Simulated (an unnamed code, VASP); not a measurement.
## GaP: VASP beside the unnamed code

Aim: how closely do two programs agree when they are given the same cell, functional and k mesh? The cell is taken from a series of runs on this material, whose earlier steps may have relaxed, scaled, displaced or heated it; both programs get it as it stands.

Main program and level: unnamed code; plane waves, with VASP 6.6.1 beside it; LDA.

## Step 1: The structure

Symmetry: F-43m, No. 216, cubic system. The conventional cell has a = 5.205 Å, b = 5.205 Å, c = 5.205 Å, α = 90.00°, β = 90.00°, γ = 90.00°. Nearest to P lie 4 Ga at 2.25 Å. Nearest to Ga lie 4 P at 2.25 Å. Farther neighbours are not listed.

Structure file:

```cif
data_structure
_symmetry_space_group_name_H-M 'F-43m'
_symmetry_Int_Tables_number 216
_cell_length_a 5.2054
_cell_length_b 5.2054
_cell_length_c 5.2054
_cell_angle_alpha 90.000
_cell_angle_beta 90.000
_cell_angle_gamma 90.000
_cell_volume 141.04
loop_
_atom_site_label
_atom_site_type_symbol
_atom_site_symmetry_multiplicity
_atom_site_Wyckoff_symbol
_atom_site_fract_x
_atom_site_fract_y
_atom_site_fract_z
_atom_site_occupancy
P1 P 4 c 0.25000 0.25000 0.25000 1
Ga1 Ga 4 a 0.00000 0.00000 0.00000 1
```

## Step 2: VASP: single point, LDA, pair 1

A single point takes one fixed geometry, so differences don't come from the geometry; what else differs is listed under the comparison.

Lines of VASP's logs that name or quote its potential files are left out.

Contents of INCAR:

```
SYSTEM = GaP
PREC = Accurate
ENCUT = 500
EDIFF = 1E-06
NELM = 120
ISMEAR = 0
SIGMA = 0.02
LREAL = .FALSE.
ALGO = Normal
GGA = PW92
NBANDS = 15
LORBIT = 11
LWAVE = .FALSE.
LCHARG = .FALSE.
ISIF = 2
LASPH = .TRUE.
GGA_COMPAT = .FALSE.
EFERMI = MIDGAP
```

Contents of POSCAR:

```
GaP
1.0
    0.0000000000      2.6026752508      2.6026752508
    2.6026752508      0.0000000000      2.6026752508
    2.6026752508      2.6026752508      0.0000000000
P Ga
1 1
Direct
    0.7500000000      0.7500000000      0.7500000000
    0.0000000000      1.0000000000      0.0000000000
```

Contents of KPOINTS:

```
Automatic mesh
0
Gamma
12 12 12
0 0 0
```

PAW data sets: P and Ga_d (LDA family, release 64).

On the command line:

```console
$ mpirun -np 1 vasp_std
```

Numbers of over 12 decimals in the logs are rounded to 6 here.

What it wrote:

```text
[banner, memory and clock lines left out]
running    1 mpi-ranks, on    1 nodes
 distrk:  each k-point on    1 cores,    1 groups
 distr:  one band on    1 cores,    1 groups

 POSCAR found type information on POSCAR P Ga
 POSCAR found :  2 types and       2 ions
|                                                                             |
|               ----> ADVICE to this user running VASP <----                  |
|                                                                             |
|     You enforced a specific xc type in the INCAR file but a different       |
|     [... a line on the potential file left out ...]
|     I HOPE YOU KNOW WHAT YOU ARE DOING!                                     |
|                                                                             |

 LDA part: xc-table for (Slater(with rela. corr.)+PW92), standard interpolation
 POSCAR, INCAR and KPOINTS ok, starting setup
 FFT: planning ... GRIDC
 FFT: planning ... GRID_SOFT
 FFT: planning ... GRID
 WAVECAR not read
 entering main loop
       N       E                     dE             d eps       ncg     rms          rms(c)
DAV:   1     0.804288758831E+02    0.80429E+02   -0.91019E+03  2232   0.177E+03
DAV:   2    -0.441347319836E+01   -0.84842E+02   -0.80668E+02  2384   0.323E+02
DAV:   3    -0.106056338874E+02   -0.61922E+01   -0.61665E+01  2748   0.696E+01
DAV:   4    -0.107029462336E+02   -0.97312E-01   -0.97280E-01  2579   0.938E+00
DAV:   5    -0.107049008695E+02   -0.19546E-02   -0.19544E-02  2843   0.119E+00    0.510E+00
DAV:   6    -0.103829522756E+02    0.32195E+00   -0.41161E-01  3308   0.130E+01    0.335E+00
DAV:   7    -0.103184836878E+02    0.64469E-01   -0.12358E-01  2888   0.276E+00    0.120E+00
DAV:   8    -0.103141687817E+02    0.43149E-02   -0.14459E-02  2708   0.145E+00    0.307E-01
DAV:   9    -0.103140938630E+02    0.74919E-04   -0.12084E-03  3196   0.430E-01    0.636E-02
DAV:  10    -0.103140767399E+02    0.17123E-04   -0.64666E-05  3144   0.121E-01    0.223E-02
DAV:  11    -0.103140820954E+02   -0.53555E-05   -0.11677E-05  2863   0.480E-02    0.961E-03
DAV:  12    -0.103140818056E+02    0.28977E-06   -0.55530E-07  1822   0.995E-03
   1 F= -.10314082E+02 E0= -.10314082E+02  d E =0.000000E+00
```

OUTCAR, selected parts (step 2):

```text
ion  position               nearest neighbor table
   1  0.750  0.750  0.750-   2 2.25   2 2.25   2 2.25   2 2.25
   2  0.000  0.000  0.000-   1 2.25   1 2.25   1 2.25   1 2.25

  LATTYP: Found a face centered cubic cell.
 ALAT       =     5.2053505016

 Subroutine GETGRP returns: Found 24 space group operations
 (whereof 24 operations were pure point group operations)

The static configuration has the point symmetry T_d .

 Found     72 irreducible k-points:

   k-points           NKPTS =     72   k-points in BZ     NKDIM =     72   number of bands    NBANDS=     15

   dimension x,y,z NGX =    28 NGY =   28 NGZ =   28
   dimension x,y,z NGXF=    56 NGYF=   56 NGZF=   56

   ENCUT  =  500.0 eV  36.75 Ry    6.06 a.u.   6.71  6.71  6.71*2*pi/ulx,y,z

   NELECT =      18.0000    total number of electrons

 k-points in reciprocal lattice and weights: Automatic mesh
   0.00000000  0.00000000  0.00000000       0.001
   0.08333333  0.00000000  0.00000000       0.005
   0.16666667  0.00000000  0.00000000       0.005
   0.25000000  0.00000000  0.00000000       0.005
   0.33333333  0.00000000  0.00000000       0.005
   0.41666667  0.00000000  0.00000000       0.005
   0.50000000  0.00000000  0.00000000       0.002
   0.08333333  0.08333333  0.00000000       0.003
   0.16666667  0.08333333  0.00000000       0.014
[...]
-0.33333333  0.50000000  0.16666667       0.007
  -0.25000000  0.50000000  0.25000000       0.003

 average (electrostatic) potential at core
       1 -83.2362       2 -65.2777

 E-fermi :   6.6310

 k-point     1 :       0.0000    0.0000    0.0000
  band No.  band energies     occupation
    ...
      5      -8.8386      2.00000
      6      -7.5941      2.00000
      7       6.0423      2.00000
      8       6.0423      2.00000
      9       6.0423      2.00000
     10       8.8509      0.00000
     11       9.7716      0.00000
     12       9.7716      0.00000
     13       9.7716      0.00000
     14      15.1839      0.00000
    ...

 k-point     2 :       0.0833    0.0000    0.0000
  band No.  band energies     occupation
    ...
      5      -8.8388      2.00000
      6      -7.4847      2.00000
      7       5.1161      2.00000
      8       5.9006      2.00000
      9       5.9006      2.00000
     10       9.1109      0.00000
     11       9.9789      0.00000
     12       9.9789      0.00000
     13      10.1894      0.00000
     14      15.5925      0.00000
    ...

 k-point     3 :       0.1667    0.0000    0.0000
  band No.  band energies     occupation
    ...
      5      -8.8386      2.00000
      6      -7.1662      2.00000
      7       3.4604      2.00000
      8       5.5766      2.00000
      9       5.5766      2.00000
     10       8.8648      0.00000
     11      10.4246      0.00000
     12      10.4246      0.00000
     13      11.5313      0.00000
     14      15.0550      0.00000
    ...

  Total        2.6369312      2.6369312      2.6369312      0.0000000      0.0000000      0.0000000
  in kB      119.8172744    119.8172744    119.8172744      0.0000000      0.0000000      0.0000000
  external PRESSURE =     119.8172744 kB  Pullay stress =       0.0000000 kB

  energy-cutoff  :      500.00
  volume of cell :       35.26
      direct lattice vectors                 reciprocal lattice vectors
     0.000000000  2.602675251  2.602675251    -0.192110022  0.192110022  0.192110022
     2.602675251  0.000000000  2.602675251     0.192110022 -0.192110022  0.192110022
     2.602675251  2.602675251  0.000000000     0.192110022  0.192110022 -0.192110022

 POSITION                                       TOTAL-FORCE (eV/Angst)
 -----------------------------------------------------------------------------------
      3.90401      3.90401      3.90401         0.000000      0.000000      0.000000
      0.00000      0.00000      0.00000        -0.000000     -0.000000     -0.000000
 -----------------------------------------------------------------------------------
    total drift:                               -0.000001     -0.000001     -0.000001

  FREE ENERGIE OF THE ION-ELECTRON SYSTEM (eV)
  ---------------------------------------------------
  free  energy   TOTEN  =       -10.3140818056 eV

  energy  without entropy=      -10.3140818056  energy(sigma->0) =      -10.31408181

 total charge
# of ion       s       p       d       tot
------------------------------------------
    1        1.019   1.607   0.000   2.626
    2        0.893   1.024  10.044  11.961
--------------------------------------------------
tot          1.911   2.631  10.044  14.586

[... 3 further parts left out ...]
```

The run ends at a pressure of 11.98 GPa.

## Step 3: unnamed code: single point, LDA, pair 1

The unnamed code runs on its PAW soft_1 files.

The same cell, functional (in two slightly different forms), mesh and smearing now go to the unnamed code, which takes its cutoff from its data sets.

Contents of input.yaml:

```yaml
crystal:
  lattice:
    - [0.0, 2.6026752508, 2.6026752508]
    - [2.6026752508, 0.0, 2.6026752508]
    - [2.6026752508, 2.6026752508, 0.0]
  atoms:
    - { symbol: P, position: [0.75, 0.75, 0.75] }
    - { symbol: Ga, position: [0.0, 0.0, 0.0] }
kpoints:
  mp_grid: { grid: [12, 12, 12] }
hamiltonian:
  xc: lda
  pseudopotentials: { kind: paw, paw: { folder: soft_1 }, xc_functional: pbe }
scf:
  occupations: { method: gaussian, width: 0.02 }
output:
  forces: true
  stress: true
  eigenvalues: true
```

On the command line:

```console
$ dft run input.yaml --threads 4 --pin off --max-ram 10240MiB --backend cpu --events-out ev --progress --plain --runs-dir out
```

What it wrote:

```text
Engine: dft, aarch64-unknown-linux-gnu
Pseudopotentials: kind: paw
Pseudopotential: P, paw, valence charge 5, recommended cutoff 420 eV (normal), soft_1/P.paw
Pseudopotential: Ga, paw, valence charge 13, recommended cutoff 420 eV (normal), soft_1/Ga.paw
Functional definition: SPW92
  exchange = slater_x
  correlation = pw_c
Crystal: 2 atoms, lattice volume = 35.261 Å³
Basis set: ecut = 420 eV, 701 PW (Γ)
Bands: 13, of which v1, the nominal top of the filled ones, is band 9 counted from 1 (8 counted from 0)
Symmetry: 24 space group operations
Space group: F-43m (ITA 216), of the structure as read, at distance tolerance 3.3e-5 Å
k-points: 72 of 1728 (time reversal used)
Non-local potential: P, projectors of the file, l = 0: 2, l = 1: 2, l = 2: 1
Non-local potential: Ga, projectors of the file, l = 0: 2, l = 1: 2, l = 2: 3, l = 3: 1
PAW form: soft (Blöchl's): semilocal exchange-correlation on the pseudo side does not see the compensation charge
PAW frozen core: P, regenerated for the run's functional, and the local potential with it (the file was generated under x = pbe(κ = 0.804, μ = 0.219515), c = pbe(β = 0.066725))
PAW frozen core: Ga, regenerated for the run's functional, and the local potential with it (the file was generated under x = pbe(κ = 0.804, μ = 0.219515), c = pbe(β = 0.066725))
PAW one-centre angular grid: P, 110 points (default); XC on 64 Gauss nodes
PAW one-centre angular grid: Ga, 590 points (default); XC on 64 Gauss nodes
Initial density: superposition of atomic densities (chi_scale 0.1, normalization cell, long waves kept (reshape's long-wave potential 0.00 eV rms))
Initial wavefunctions: pseudopotential atomic-orbital guess
Functional: x = slater, c = lda
SCF iter   1: F=—  HF=-4433.875829 eV  |F-HF|=—  |Δ(HF+E_count)|=         —  Δρ=4.96e-2  dr2=7.65e-1  ethr=3.10e-3  ⟨swp⟩=6.4  Hψ=6580  notcnv=0
preconditioner: auto → none  [insulator: Δε(μ)=1.690 eV  Ē_g=15.978 eV  σ=0.020 eV  W_gap=1.00  n_scr=14 (ndim 8)  ℏωp=26.5 eV  f_vac=0.000  D(μ)=0.00/eV (n_scr^D=0)  ε∞_Penn≈3.8]
SCF iter   2: F=—  HF=-4433.657124 eV  |F-HF|=—  |Δ(HF+E_count)|=   2.19e-1  Δρ=2.17e-2  dr2=9.37e-2  ethr=3.10e-3  ⟨swp⟩=2.3  Hψ=1934  notcnv=0
SCF iter   3: F=—  HF=-4433.642764 eV  |F-HF|=—  |Δ(HF+E_count)|=   1.44e-2  Δρ=5.29e-3  dr2=8.17e-3  ethr=5.21e-4  ⟨swp⟩=3.4  Hψ=1901  notcnv=0
SCF iter   4: F=—  HF=-4433.639885 eV  |F-HF|=—  |Δ(HF+E_count)|=   2.88e-3  Δρ=2.81e-3  dr2=1.01e-3  ethr=4.54e-5  ⟨swp⟩=3.0  Hψ=2076  notcnv=0
SCF iter   5: F=—  HF=-4433.639469 eV  |F-HF|=—  |Δ(HF+E_count)|=   4.17e-4  Δρ=6.27e-4  dr2=4.85e-5  ethr=5.64e-6  ⟨swp⟩=2.0  Hψ=1866  notcnv=0
SCF iter   6: F=—  HF=-4433.639472 eV  |F-HF|=—  |Δ(HF+E_count)|=   3.68e-6  Δρ=3.40e-5  dr2=2.51e-7  ethr=2.69e-7  ⟨swp⟩=2.2  Hψ=1134  notcnv=0
SCF iter   7: F=-4433.639472 eV  HF=-4433.639472 eV  |F-HF|=1.78e-9  |Δ(HF+E_count)|=   2.00e-7  Δρ=6.12e-6  dr2=6.37e-9  ethr=5.56e-10  ⟨swp⟩=6.5  Hψ=4824  notcnv=0
SCF 1 converged in 7 iterations: F = -4433.639472 eV  dr2 = 6.37e-9
  greatest PAW one-centre occupation: 0.994 electrons in one spin orbital (limit 2), on the Ga atom at site 1 (counted from 0), in its partial waves of l = 2
SCF converged after 7 iterations
Free energy (F): -4433.639472 eV
Harris-Foulkes:  -4433.639472 eV  (|F-HF|=1.78e-9)
Internal energy: -4433.639472 eV  (E = F + TS)
E sigma→0 (E₀):  -4433.639472 eV
Fermi energy:    9.286914 eV
--- Per-component energies (eV) ---
  E_band       = -38.103416
  E_kinetic    = 185.888091
  E_local      = -1587.063066  (includes V_loc(G=0)·N_el)
  E_nonlocal   = -56.664423
  E_hartree    = 979.768411
  E_xc         = -137.839799
  E_vxc        = -120.978600  (∫ρ·V_xc dr)
  E_paw        = -2445.109483  (= ΣΔE_a)
  E_vpaw       = -418.818887  (= ΣTr[D̂ρ^β])
  E_aug_tail   = -0.000191  (compensation charges beyond the density's cutoff)
  E_ewald      = -1374.464844
  E_core_change = 1.845833  (= ΣΔE_core)
  E_smearing   = -0.000000  (= −TS)
  E_closure    = 0.000000  (closes the sum)
  Σ components = -4433.639472   (vs F -4433.639472, Δ=0.00e0)
--- Forces (eV/Å), atoms counted from 1 ---
  atom   1  P      0.00000000    -0.00000000    -0.00000000
  atom   2  Ga     0.00000000    -0.00000000     0.00000000
  max |Σ_I F_I| component: 2.96e-16 eV/Å
--- Stress (GPa, compression-positive) ---
       11.981049       0.000000       0.000000
        0.000000      11.981049       0.000000
       -0.000000       0.000000      11.981049
  P = ⅓ Tr σ = 11.9810 GPa (119.810 kbar)
--- Band table (eV; the first three rows and the last of 72) ---
  k-point 0: bands = [... 5 lower, -4.9452, 8.6999, 8.6999, 8.6999, 11.4782, 12.4207, 12.4207, 12.4207]
  k-point 1: bands = [... 5 lower, -4.8354, 7.7702, 8.5581, 8.5581, 11.7458, 12.6275, 12.6275, 12.8339]
  k-point 2: bands = [... 5 lower, -4.5164, 6.1125, 8.2337, 8.2337, 11.5044, 13.0721, 13.0721, 14.1726]
  k-point 71: bands = [... 5 lower, -1.1030, 1.4148, 4.3754, 4.4980, 13.3150, 14.0420, 14.6606, 15.0510]
```

The job ended after 1.1 s (4 threads of Arm Neoverse V1, shared host; peak memory 0.32 GiB).

Reading the cycles: dr2 is the Hartree energy of the density residual (eV), the measure of convergence; HF is the Harris–Foulkes estimate of the energy, which meets the free energy F at convergence.

The run ends at a pressure of 11.98 GPa.

## Step 4: Comparison

Known differences besides the potentials themselves: the cutoff is 420 eV in the unnamed code and 500 eV in VASP; VASP's log shows a relativistic correction to its local exchange, the unnamed code's none. Total energies have different zeros and are not compared.

Compared:

| quantity | unnamed code | VASP | difference |
| --- | --- | --- | --- |
| pressure (GPa) | 11.98 | 11.98 | 0.00 |
| gap on the k mesh (eV) | 1.174 | 1.177 | -0.003 |

A gap on the mesh is an upper bound, since the band edges may lie between its points.

## Step 5: VASP: single point, LDA, pair 2

A single point takes one fixed geometry, so differences don't come from the geometry; what else differs is listed under the comparison. The cell compared in this pair holds 38.39 Å³, against 35.26 Å³ for the pair before.

INCAR is that of step 2.

Contents of POSCAR:

```
GaP
1.0
    0.0000000000      2.6776131841      2.6776131841
    2.6776131841      0.0000000000      2.6776131841
    2.6776131841      2.6776131841      0.0000000000
P Ga
1 1
Direct
    0.7500000000      0.7500000000      0.7500000000
    0.0000000000      0.0000000000      0.0000000000
```

KPOINTS is that of step 2.

On the command line:

```console
$ mpirun -np 1 vasp_std
```

What it wrote:

```text
[banner, memory and clock lines left out]
running    1 mpi-ranks, on    1 nodes
[...]
[... a notice as in an earlier step ...]

 LDA part: xc-table for (Slater(with rela. corr.)+PW92), standard interpolation
 POSCAR, INCAR and KPOINTS ok, starting setup
[...]
entering main loop
       N       E                     dE             d eps       ncg     rms          rms(c)
DAV:   1     0.793546686936E+02    0.79355E+02   -0.89324E+03  2240   0.172E+03
DAV:   2    -0.464170639301E+01   -0.83996E+02   -0.79955E+02  2454   0.313E+02
DAV:   3    -0.106868128548E+02   -0.60451E+01   -0.60238E+01  2734   0.681E+01
DAV:   4    -0.107859099550E+02   -0.99097E-01   -0.99073E-01  2613   0.943E+00
[...]
DAV:  10    -0.104441300637E+02    0.50629E-05   -0.54836E-05  3243   0.956E-02    0.240E-02
DAV:  11    -0.104441359957E+02   -0.59319E-05   -0.93397E-06  2784   0.448E-02    0.797E-03
DAV:  12    -0.104441357758E+02    0.21986E-06   -0.45967E-07  1843   0.812E-03
   1 F= -.10444136E+02 E0= -.10444136E+02  d E =0.000000E+00
```

Parts of OUTCAR (step 5):

```text
  Total        0.4596099      0.4596099      0.4596099      0.0000000     -0.0000000      0.0000000
  in kB       19.1790199     19.1790199     19.1790199      0.0000000     -0.0000000      0.0000000
  external PRESSURE =      19.1790199 kB  Pullay stress =       0.0000000 kB

 POSITION                                       TOTAL-FORCE (eV/Angst)
 -----------------------------------------------------------------------------------
      4.01642      4.01642      4.01642        -0.000000     -0.000000     -0.000000
      0.00000      0.00000      0.00000         0.000000      0.000000      0.000000
 -----------------------------------------------------------------------------------
    total drift:                               -0.000000     -0.000000     -0.000000

  FREE ENERGIE OF THE ION-ELECTRON SYSTEM (eV)
  ---------------------------------------------------
  free  energy   TOTEN  =       -10.4441357758 eV

  energy  without entropy=      -10.4441357758  energy(sigma->0) =      -10.44413578

[... 1 part as in an earlier step ...]

[... 2 further parts left out ...]
[key lines of the parts left out:]
E-fermi :   5.7448
```

The run ends at a pressure of 1.92 GPa.

[end of part 1 of 2]

[Lines on the potential files, build, host, timing and source positions are cut from VASP's logs without a mark.]

[Logs are printed without paths, hosts, clocks, repeated set-up lines and the standing remarks that a program may print on its own settings, such as how far it seeks lower states.]

[Hosts, paths, dates, database ids (printed as entryN), source tags and the programs' standing remarks are cut or masked in the printed files.]

[VASP runs that did not converge can be left out without a line of their own.]
